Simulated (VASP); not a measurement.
# A VASP study of CuCl (Nantokite) (PBE + D3(BJ)): structure first, properties next, part 2 of 2

Aim: relax CuCl (Nantokite), then compute properties on the relaxed cell. The start is a cell from a database of measured crystal structures.

VASP 6.6.1; PBE with D3(BJ); plane waves and PAW (Cu, Cl).

So far, gap on the k-mesh (eV): step 2 (relaxing cell and atoms (PBE + D3(BJ))) 0.629; step 3 (second relaxation) 0.628; step 6 (total and projected DOS (PBE + D3(BJ))) 0.628. The relaxed cell has a = 5.331 Å (conventional setting).

The database entry behind the starting cell differs from later determinations by our own check (0.1 to 0.3 % short, probably kX units), so it need not match the best structure at ambient conditions.

## (8) Optical spectrum (PBE + D3(BJ))

LOPTICS sums transitions from filled to empty bands. The mesh is finer than in the run before. NBANDS is raised for it.

INCAR reads:

```
SYSTEM = CuCl
PREC = Accurate
ENCUT = 400
EDIFF = 1E-06
NELM = 100
ISMEAR = 0
SIGMA = 0.05
LREAL = .FALSE.
ALGO = Normal
GGA = PE
IVDW = 12
NBANDS = 25
LASPH = .TRUE.
LORBIT = 11
LWAVE = .FALSE.
LCHARG = .FALSE.
KPAR = 2
LOPTICS = .TRUE.
NEDOS = 1500
CSHIFT = 0.1
```

POSCAR reads:

```
CuCl
1.0
    0.0000000000      2.6656685603      2.6656685603
    2.6656685603      0.0000000000      2.6656685603
    2.6656685603      2.6656685603      0.0000000000
Cu Cl
1 1
Direct
    0.0000000000      0.0000000000      0.0000000000
    0.2500000000      0.2500000000      0.2500000000
```

KPOINTS reads:

```
Automatic mesh
0
Gamma
11 11 11
0 0 0
```

The projector-augmented-wave data sets are Cu and Cl (PBE family, release 64).

Started as:

```sh
> mpirun -np 2 vasp_std
```

It took 26 s on 2 MPI ranks of Intel Xeon Platinum 8259CL at 2.50GHz (Skylake/Cascade Lake), shared host; peak memory 0.39 GiB.

With so small a gap the low-energy part of the spectrum hangs on the few k-points near the gap and is not converged. These are independent-particle spectra without excitons or local fields, and fine structure depends on the mesh and on CSHIFT.

Numbers from this step:

| Item | Value |
| --- | --- |
| SCF cycles | 13 |
| bands | 25 |
| irreducible k-points | 56 |
| Fermi energy | 4.568 eV |
| pressure | -0.1169 GPa |
| gap on the k-mesh | 0.6283 eV |
| least direct gap on the k-mesh | 0.6283 eV |

The imaginary dielectric function, xx has structure finer than the step of the table below, so its rows give means over 1 eV, whole bins alone (the curve runs from 0 to 25.0 eV). Peaks (eV: height): 1.1: 1.49, 2.0: 1.35, 6.2: 5.46, 8.8: 6.10, 9.5: 5.32, 12.3: 4.19.

Imaginary dielectric function, xx against photon energy; means over each step:

| photon energy (eV) | imaginary dielectric function, xx |
| --- | --- |
| 1 | 0.818 |
| 2 | 0.841 |
| 3 | 1.07 |
| 4 | 1.59 |
| 5 | 2.82 |
| 6 | 4.28 |
| 7 | 4.27 |
| 8 | 5.20 |
| 9 | 5.29 |
| 10 | 4.01 |
| 11 | 3.37 |
| 12 | 3.14 |
| 13 | 2.45 |
| 14 | 1.55 |
| 15 | 1.23 |
| 16 | 1.07 |
| 17 | 0.994 |
| 18 | 0.922 |
| 19 | 0.839 |
| 20 | 0.793 |
| 21 | 0.610 |
| 22 | 0.426 |
| 23 | 0.385 |
| 24 | 0.336 |

The real dielectric function, xx by photon energy:

```
photon energy (eV)  real dielectric function, xx
                 0                          5.51
                 1                          5.77
                 2                          4.85
                 3                          5.11
                 4                          5.37
                 5                          5.65
                 6                          5.54
                 7                          3.33
                 8                          3.27
                 9                         0.922
                10                         0.487
                11                         0.158
                12                         0.708
                13                         -1.21
                14                        -0.449
                15                        -0.292
                16                        -0.205
                17                        -0.131
                18                        0.0627
                19                        -0.114
                20                        2.9e-4
                21                       0.00188
                22                       0.00893
                23                         0.161
                24                         0.192
```

The mean of ε2 over directions passes 5 % of its top at 0.47 eV, against a least direct gap of 0.63 eV on this mesh; what lies under the gap is the tail of the broadening by CSHIFT.

## (9) Band structure (PBE + D3(BJ)), changed input

This run is made with a changed input; what comes of it follows.

INCAR reads:

```
SYSTEM = CuCl
PREC = Accurate
ENCUT = 400
EDIFF = 1E-06
NELM = 68
ISMEAR = 0
SIGMA = 0.05
LREAL = .FALSE.
ALGO = Normal
GGA = PE
IVDW = 12
NBANDS = 21
LASPH = .TRUE.
LORBIT = 11
LWAVE = .FALSE.
LCHARG = .FALSE.
KPAR = 2
NELECT = 14
```

POSCAR is that of step 8.

KPOINTS reads:

```
Automatic mesh
0
Gamma
7 7 7
0 0 0
```

KPOINTS_OPT reads:

```
Line mode
16
Line-mode
Reciprocal
  0.00000000   0.00000000   0.00000000 GAMMA
  0.50000000   0.00000000   0.50000000 X

  0.50000000   0.00000000   0.50000000 X
  0.50000000   0.25000000   0.75000000 W

  0.50000000   0.25000000   0.75000000 W
  0.37500000   0.37500000   0.75000000 K

  0.37500000   0.37500000   0.75000000 K
  0.00000000   0.00000000   0.00000000 GAMMA

  0.00000000   0.00000000   0.00000000 GAMMA
  0.50000000   0.50000000   0.50000000 L

  0.50000000   0.50000000   0.50000000 L
  0.62500000   0.25000000   0.62500000 U

  0.62500000   0.25000000   0.62500000 U
  0.50000000   0.25000000   0.75000000 W

  0.50000000   0.25000000   0.75000000 W
  0.50000000   0.50000000   0.50000000 L

  0.50000000   0.50000000   0.50000000 L
  0.37500000   0.37500000   0.75000000 K

  0.62500000   0.25000000   0.62500000 U
  0.50000000   0.00000000   0.50000000 X
```

Started as:

```sh
> mpirun -np 2 vasp_std
```

Wall time 57 s (2 MPI ranks); peak memory 0.31 GiB.

Convergence was reached, but on settings outside the sound range, so the numbers are no properties of the crystal.

The fault in the input: wrong number of electrons (NELECT = 14.0). Leave NELECT out for a neutral cell.

## (10) What came out

- relaxed volume: 18.94 Å³/atom
- relaxed conventional cell a, b, c: 5.331, 5.331, 5.331 Å
- space group after relaxing, within 0.02 Å: F-43m (No. 216)
- band gap: 0.627 eV, direct
- gap among the points of the DOS mesh alone, an upper bound: 0.628 eV
- highest zone-centre mode: 163 cm⁻¹
- strongest peak of ε2, mean over directions: 8.77 eV

With PBE + D3(BJ), CuCl (Nantokite) relaxes to 18.94 Å³/atom in space group F-43m (held by the symmetry of the run) and has a direct gap of 0.627 eV. Against the listed cell the volume lies -4.1 %. Bands along the symmetry lines (PBE + D3(BJ)): The path shows a direct gap of 0.63 eV (valence top at Γ, conduction bottom at Γ). Zone-centre phonons (PBE + D3(BJ)): The highest mode in this list at Γ, 163.4 cm⁻¹, has its largest share on Cl (64 % of the kinetic energy). Semilocal functionals usually underestimate gaps. Modes at Γ alone can't show that the crystal is stable at other wave vectors, and the LO-TO splitting is not included. No search among competing phases was made, and a listed structure need not be the one stable at ambient conditions. All values are for a static lattice at zero temperature.

[Lines on the potential files, build, host, timing and source positions are cut from VASP's logs without a mark.]

[Logs are printed without paths, hosts, clocks, repeated set-up lines and the standing remarks that a program may print on its own settings, such as how far it seeks lower states.]

[Hosts, paths, dates, database ids (printed as entryN), source tags and the programs' standing remarks are cut or masked in the printed files.]

[A measured line is paired with the nearest computed mode of its activity, which favours agreement.]

[In band tables of VASP the shares of atoms and orbitals are scaled to a sum of 1 inside the atoms' spheres.]
